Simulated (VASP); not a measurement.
# Li5Ga4 (P-3m1) in VASP: single point with PBE

Aim: the single point of Li5Ga4 with PBE.

All numbers are computed with VASP 6.6.1; they aren't measurements. Logs are shortened: lines on timing, memory, paths and dates and some standing lists are left out, and cuts for length are marked.

**1. The crystal as given**

It takes space group P-3m1 (No. 164, trigonal). Conventional cell: a = 4.314 Å, b = 4.314 Å, c = 8.219 Å, α = 90.00°, β = 90.00°, γ = 120.00°. Around Li (site symmetry 3m) lie 4 Ga at 2.63 to 2.80 Å and 4 Li at 2.67 to 2.70 Å. Li (site symmetry 3m) is surrounded by 4 Li at 2.64 to 2.70 Å and 4 Ga at 2.66 to 2.72 Å. Li (site symmetry -3m) has 6 Li at 2.67 Å and 2 Ga at 2.74 Å as nearest neighbours. Ga (site symmetry 3m) has 5 Li at 2.63 to 2.80 Å and 3 Ga at 2.65 Å as nearest neighbours. Ga (site symmetry 3m) is surrounded by 4 Ga at 2.65 to 2.74 Å and 4 Li at 2.66 to 2.74 Å.

The cell comes from a database or a generator and needn't be the stable form of this composition.

**2. Single point, PBE**

The input, INCAR:

```
PREC     = Accurate       # precision mode
ENCUT    = 520            # plane-wave cutoff, eV
EDIFF    = 1E-6           # SCF threshold, eV
ISMEAR   = 0              # smearing method
SIGMA    = 0.1            # smearing width, eV
LREAL    = False          # projectors in reciprocal space
LASPH    = True           # aspherical terms in the spheres
NELM     = 100            # most SCF steps
ALGO     = Fast           # electronic algorithm
ISIF     = 2              # what is computed and relaxed
LWAVE    = False          # write WAVECAR
LCHARG   = False          # write CHGCAR
GGA      = PE             # functional
NBANDS   = 44             # bands
```

The input, KPOINTS:

```
regular mesh
0
Gamma
  6 6 2
```

The input, POSCAR:

```
Li5Ga4
1.0
    4.3140490000      0.0000000000      0.0000000000
   -2.1570240000      3.7360760000      0.0000000000
    0.0000000000      0.0000000000      8.2194230000
Li Ga
5 4
Direct
    0.3333330000      0.6666670000      0.1185340000
    0.6666670000      0.3333330000      0.8814660000
    0.3333330000      0.6666670000      0.4468650000
    0.6666670000      0.3333330000      0.5531350000
    0.0000000000      0.0000000000      0.0000000000
    0.3333330000      0.6666670000      0.7780830000
    0.6666670000      0.3333330000      0.2219170000
    0.0000000000      0.0000000000      0.3333980000
    0.0000000000      0.0000000000      0.6666020000
```

Potentials or basis: VASP PAW PBE potentials, release 64 (Li_sv, Ga_d).

On the command line:

```sh
> cat potpaw_PBE.64/Li_sv/POTCAR potpaw_PBE.64/Ga_d/POTCAR > POTCAR
> mpirun -np 1 vasp_std > vasp.out
```

OUTCAR:

```text
PREC = Accurate
   ENCUT = 520
   EDIFF = 1E-6
   ISMEAR = 0
   LREAL = False
   LASPH = True
   NELM = 100
   ISIF = 2
   GGA = PE

 ion  position               nearest neighbor table
   1  0.333  0.667  0.119-   7 2.63   7 2.63   7 2.63
   2  0.667  0.333  0.881-   6 2.63   6 2.63   6 2.63
   3  0.333  0.667  0.447-   8 2.66   8 2.66   8 2.66   6 2.72
   4  0.667  0.333  0.553-   9 2.66   9 2.66   9 2.66   7 2.72
   5  0.000  0.000  0.000-   8 2.74   9 2.74
   6  0.333  0.667  0.778-   2 2.63   2 2.63   2 2.63   9 2.65   9 2.65   9 2.65   3 2.72
   7  0.667  0.333  0.222-   1 2.63   1 2.63   1 2.63   8 2.65   8 2.65   8 2.65   4 2.72
   8  0.000  0.000  0.333-   7 2.65   7 2.65   7 2.65   3 2.66   3 2.66   3 2.66   9 2.74   5 2.74

   9  0.000  0.000  0.667-   6 2.65   6 2.65   6 2.65   4 2.66   4 2.66   4 2.66   8 2.74   5 2.74

  LATTYP: Found a hexagonal cell.
 ALAT       =     4.3140490000
 C/A-ratio  =     1.9052688090

  Lattice vectors:

 A1 = (   4.3140490000,   0.0000000000,   0.0000000000)
 A2 = (  -2.1570240000,   3.7360760000,   0.0000000000)
 A3 = (   0.0000000000,   0.0000000000,   8.2194230000)

Analysis of symmetry for initial positions (statically):
=====================================================================
 Subroutine PRICEL returns:
 Original cell was already a primitive cell.

 Routine SETGRP: Setting up the symmetry group for a
 hexagonal supercell.

 Subroutine GETGRP returns: Found 12 space group operations
 (whereof 12 operations were pure point group operations)
 out of a pool of 24 trial point group operations.

The static configuration has the point symmetry D_3d.

Analysis of symmetry for dynamics (positions and initial velocities):
=====================================================================
 Subroutine PRICEL returns:
 Original cell was already a primitive cell.

 Routine SETGRP: Setting up the symmetry group for a
 hexagonal supercell.

 Subroutine GETGRP returns: Found 12 space group operations
 (whereof 12 operations were pure point group operations)
 out of a pool of 24 trial point group operations.

The dynamic configuration has the point symmetry D_3d.

 Subroutine INISYM returns: Found 12 space group operations
 (whereof 12 operations are pure point group operations),
 and found     1 'primitive' translations

----------------------------------------------------------------------------------------

                                     Primitive cell

  volume of cell :     132.4775

  direct lattice vectors                    reciprocal lattice vectors
     4.314049000  0.000000000  0.000000000     0.231800798  0.133830223  0.000000000
    -2.157024000  3.736076000  0.000000000     0.000000000  0.267660508  0.000000000
     0.000000000  0.000000000  8.219423000     0.000000000  0.000000000  0.121663041

  length of vectors
     4.314049000  4.314048726  8.219423000     0.267660491  0.267660508  0.121663041

  position of ions in fractional coordinates (direct lattice)
     0.333333000  0.666667000  0.118534000
     0.666667000  0.333333000  0.881466000
     0.333333000  0.666667000  0.446865000
     0.666667000  0.333333000  0.553135000
     0.000000000  0.000000000  0.000000000
     0.333333000  0.666667000  0.778083000
     0.666667000  0.333333000  0.221917000
     0.000000000  0.000000000  0.333398000
     0.000000000  0.000000000  0.666602000

  ion indices of the primitive-cell ions
   primitive index   ion index
                 1           1
                 2           2
                 3           3
                 4           4
                 5           5
                 6           6
                 7           7
                 8           8
                 9           9

----------------------------------------------------------------------------------------

 KPOINTS: regular mesh

Automatic generation of k-mesh.
 Grid dimensions read from file:
 generate k-points for:    6    6    2

 Generating k-lattice:

  Cartesian coordinates                     Fractional coordinates (reciprocal lattice)
     0.038633466  0.022305037  0.000000000     0.166666667  0.000000000  0.000000000
     0.000000000  0.044610085  0.000000000     0.000000000  0.166666667  0.000000000
     0.000000000  0.000000000  0.060831521     0.000000000  0.000000000  0.500000000

  Length of vectors
     0.044610082  0.044610085  0.060831521

  Shift w.r.t. Gamma in fractional coordinates (k-lattice)
     0.000000000  0.000000000  0.000000000

 Subroutine IBZKPT returns following result:
 ===========================================

 Found     14 irreducible k-points:

 Following reciprocal coordinates:
            Coordinates               Weight
  0.000000  0.000000  0.000000      1.000000
  0.166667 -0.000000  0.000000      6.000000
  0.333333 -0.000000  0.000000      6.000000
  0.500000 -0.000000  0.000000      3.000000
  0.166667  0.166667  0.000000      6.000000
  0.333333  0.166667  0.000000     12.000000
  0.333333  0.333333  0.000000      2.000000
  0.000000  0.000000  0.500000      1.000000
  0.166667 -0.000000  0.500000      6.000000
  0.333333 -0.000000  0.500000      6.000000
  0.500000 -0.000000  0.500000      3.000000
  0.166667  0.166667  0.500000      6.000000
  0.333333  0.166667  0.500000     12.000000
  0.333333  0.333333  0.500000      2.000000
   k-points           NKPTS =     14   k-points in BZ     NKDIM =     14   number of bands    NBANDS=     44
   number of dos      NEDOS =    301   number of ions     NIONS =      9
   total plane-waves  NPLWV =  65536
   dimension x,y,z NGX =    32 NGY =   32 NGZ =   64
   dimension x,y,z NGXF=    64 NGYF=   64 NGZF=  128
   ions per type =               5   4
   NGX,Y,Z   is equivalent  to a cutoff of  12.33, 12.33, 12.94 a.u.
   NGXF,Y,Z  is equivalent  to a cutoff of  24.66, 24.66, 25.89 a.u.
 SYSTEM =  unknown system
   PREC   = accura    normal or accurate (medium, high low for compatibility)
   ISTART =      0    job   : 0-new  1-cont  2-samecut
   ICHARG =      2    charge: 1-file 2-atom 10-const
   ISPIN  =      1    spin polarized calculation?
   LNONCOLLINEAR =      F non collinear calculations
   LSORBIT =      F    spin-orbit coupling
   LASPH  =      T    aspherical Exc in radial PAW
   ENCUT  =  520.0 eV  38.22 Ry    6.18 a.u.   8.02  8.02 15.28*2*pi/ulx,y,z
   NELM   =    100;   NELMIN=  2; NELMDL= -5     # of ELM steps
   EDIFF  = 0.1E-05   stopping-criterion for ELM
   LREAL  =      F    real-space projection
   EDIFFG = 0.1E-04   stopping-criterion for IOM
   NSW    =      0    number of steps for IOM
   IBRION =     -1    ionic relax: 0-MD 1-quasi-New 2-CG
   NFREE  =      0    steps in history (QN), initial steepest desc. (CG)
   ISIF   =      2    stress and relaxation
   ISYM   =      2    0-nonsym 1-usesym 2-fastsym
   POTIM  = 0.5000    time-step for ionic-motion
   TEBEG  =    0.0;   TEEND  =   0.0 temperature during run
   PSTRESS=    0.0 pullay stress
   NELECT =      67.0000    total number of electrons
   NUPDOWN=      -1.0000    fix difference up-down
   EMIN   =  10.00;   EMAX   =-10.00  energy-range for DOS
   EFERMI =   0.00;   METHOD = LEGACY
   ISMEAR =     0;   SIGMA  =   0.10  broadening in eV -4-tet -1-fermi 0-gaus
   EFERMI_NEDOS =   21; number of points for ismear=-14 and -15
   IALGO  =     68    algorithm
   IMIX   =      4    mixing-type and parameters
     AMIX     =   0.40;   BMIX     =  1.00
     AMIX_MAG =   1.60;   BMIX_MAG =  1.00
  volume/ion in A,a.u.               =      14.72        99.33
  Fermi-wavevector in a.u.,A,eV,Ry     =   1.304325  2.464816 23.147088  1.701263
  Thomas-Fermi vector in A             =   2.435268
   LORBIT       =      0    0 simple, 1 ext, 2 COOP (PROOUT), +10 PAW based schemes
   GGA     = PE    functional components
   LHFCALC =     F    Hartree Fock is set to
   AEXX    =    0.0000 exact exchange contribution
   IVDW    =     0    specifies the selected vdW correction
   LEPSILON=     F    determine dielectric tensor
   LRPA    =     F    only Hartree local field effects (RPA)
 non-spin polarized calculation
 RMM-DIIS sequential band-by-band and
 Gauss-broadening in eV      SIGMA  =   0.10
  energy-cutoff  :      520.00
  volume of cell :      132.48
 maximum number of plane-waves:      3594
   NGX = 17   NGY = 17   NGZ = 31

 number of electron      66.9999981 magnetization

 Free energy of the ion-electron system (eV)
  ---------------------------------------------------
  ext. energy  EPLUGINS =         0.00000000
  ---------------------------------------------------
  free energy    TOTEN  =       -24.13148463 eV

  energy without entropy =      -24.12742386  energy(sigma->0) =      -24.12945425

 E-fermi :   4.3793     XC(G=0):  -9.9096

 val. band max:        4.2766246039   @ k =   0.1667  -0.0000   0.0000
 cond. band min:       4.4186671376   @ k =   0.0000   0.0000   0.0000
 fundamental gap:      0.1420425338
 Fermi energy:         4.3793220683

 k-point     1 :       0.0000    0.0000    0.0000
  band No.  band energies     occupation
      1     -42.1725      2.00000
      2     -42.1122      2.00000
      3     -42.0673      2.00000
      4     -41.8224      2.00000
      5     -41.8178      2.00000
      6     -10.5757      2.00000
[... 36 lines left out ...]
     43       8.7221      0.00000
     44       8.7251      0.00000

 k-point     2 :       0.1667   -0.0000    0.0000
  band No.  band energies     occupation
      1     -42.1720      2.00000
      2     -42.1095      2.00000
      3     -42.0699      2.00000
      4     -41.8225      2.00000
      5     -41.8182      2.00000
      6     -10.5886      2.00000
[... 36 lines left out ...]
     43       9.0774      0.00000
     44      10.5520      0.00000

 k-point     3 :       0.3333   -0.0000    0.0000
  band No.  band energies     occupation
      1     -42.1710      2.00000
      2     -42.1026      2.00000
      3     -42.0767      2.00000
      4     -41.8224      2.00000
      5     -41.8191      2.00000
      6     -10.5941      2.00000
[... 36 lines left out ...]
     43      10.8882      0.00000
     44      11.3723      0.00000

 k-point     4 :       0.5000   -0.0000    0.0000
  band No.  band energies     occupation
      1     -42.1705      2.00000
      2     -42.0971      2.00000
      3     -42.0822      2.00000
      4     -41.8222      2.00000
      5     -41.8197      2.00000
      6     -10.5938      2.00000
[... 412 lines left out ...]
     43       9.9263      0.00000
     44      11.0374      0.00000

 k-point    13 :       0.3333    0.1667    0.5000
  band No.  band energies     occupation
      1     -42.1705      2.00000
      2     -42.0971      2.00000
      3     -42.0821      2.00000
      4     -41.8220      2.00000
      5     -41.8199      2.00000
      6     -10.5954      2.00000
[... 36 lines left out ...]
     43      11.1674      0.00000
     44      11.8500      0.00000

 k-point    14 :       0.3333    0.3333    0.5000
  band No.  band energies     occupation
      1     -42.1702      2.00000
      2     -42.0896      2.00000
      3     -42.0896      2.00000
      4     -41.8210      2.00000
      5     -41.8210      2.00000
      6     -10.5961      2.00000
[... 36 lines left out ...]
     43      10.7012      0.00000
     44      11.9432      0.00000

------------------------ aborting loop because EDIFF is reached ----------------------------------------

  FORCE on cell =-STRESS in cart. coord.  units (eV):
  Direction    XX          YY          ZZ          XY          YZ          ZX
  --------------------------------------------------------------------------------------
  -------------------------------------------------------------------------------------
  Total        1.1886898      1.1886898      1.3415813      0.0000002      0.0000000      0.0000000
  in kB       14.3759654     14.3759652     16.2250291      0.0000019      0.0000000      0.0000000
  external PRESSURE =      14.9923199 kB  Pullay stress =       0.0000000 kB

 VOLUME and BASIS-vectors are now :
 -----------------------------------------------------------------------------
  energy-cutoff  :      520.00
  volume of cell :      132.48
      direct lattice vectors                 reciprocal lattice vectors
     4.314049000  0.000000000  0.000000000     0.231800798  0.133830223  0.000000000
    -2.157024000  3.736076000  0.000000000     0.000000000  0.267660508  0.000000000
     0.000000000  0.000000000  8.219423000     0.000000000  0.000000000  0.121663041

 POSITION                                       TOTAL-FORCE (eV/Angst)
 -----------------------------------------------------------------------------------
     -0.00000      2.49072      0.97428        -0.000000     -0.000000     -0.053779
      2.15703      1.24536      7.24514         0.000000      0.000000      0.053779
     -0.00000      2.49072      3.67297        -0.000000     -0.000000      0.011084
      2.15703      1.24536      4.54645         0.000000      0.000000     -0.011084
      0.00000      0.00000      0.00000         0.000000      0.000000      0.000000
     -0.00000      2.49072      6.39539        -0.000000      0.000000      0.243870
      2.15703      1.24536      1.82403         0.000000     -0.000000     -0.243870
      0.00000      0.00000      2.74034         0.000000     -0.000000      0.147732
      0.00000      0.00000      5.47908         0.000000      0.000000     -0.147732
 -----------------------------------------------------------------------------------
    total drift:                               -0.000000     -0.000000      0.000000

  FREE ENERGIE OF THE ION-ELECTRON SYSTEM (eV)
  ---------------------------------------------------
  free  energy   TOTEN  =       -24.1314846332 eV

  energy  without entropy=      -24.1274238589  energy(sigma->0) =      -24.12945425
```

Run time: 3 min. Hardware: 1 thread of Intel Xeon 6975P-C (Granite Rapids), shared host; peak memory 0.27 GiB.

What came out:

| Item | Value |
| --- | --- |
| Free energy | -24.1315 eV |
| Largest force | 0.244 eV/Å |
| Band gap on the k mesh | none (metal or under the smearing width) |

Forces on the atoms (eV/Å):
```
Li   0.000  0.000 -0.054
Li   0.000  0.000  0.054
Li   0.000  0.000  0.011
Li   0.000  0.000 -0.011
Li   0.000  0.000  0.000
Ga   0.000  0.000  0.244
Ga   0.000  0.000 -0.244
Ga   0.000  0.000  0.148
Ga   0.000  0.000 -0.148
```

Caveat: the k mesh is coarse (spacing up to 0.38 Å⁻¹), so the values aren't converged; the cutoff is under 1.25 times the usual one of these potentials, so pressure, stress and relaxed cells hold a basis-set (Pulay) error.
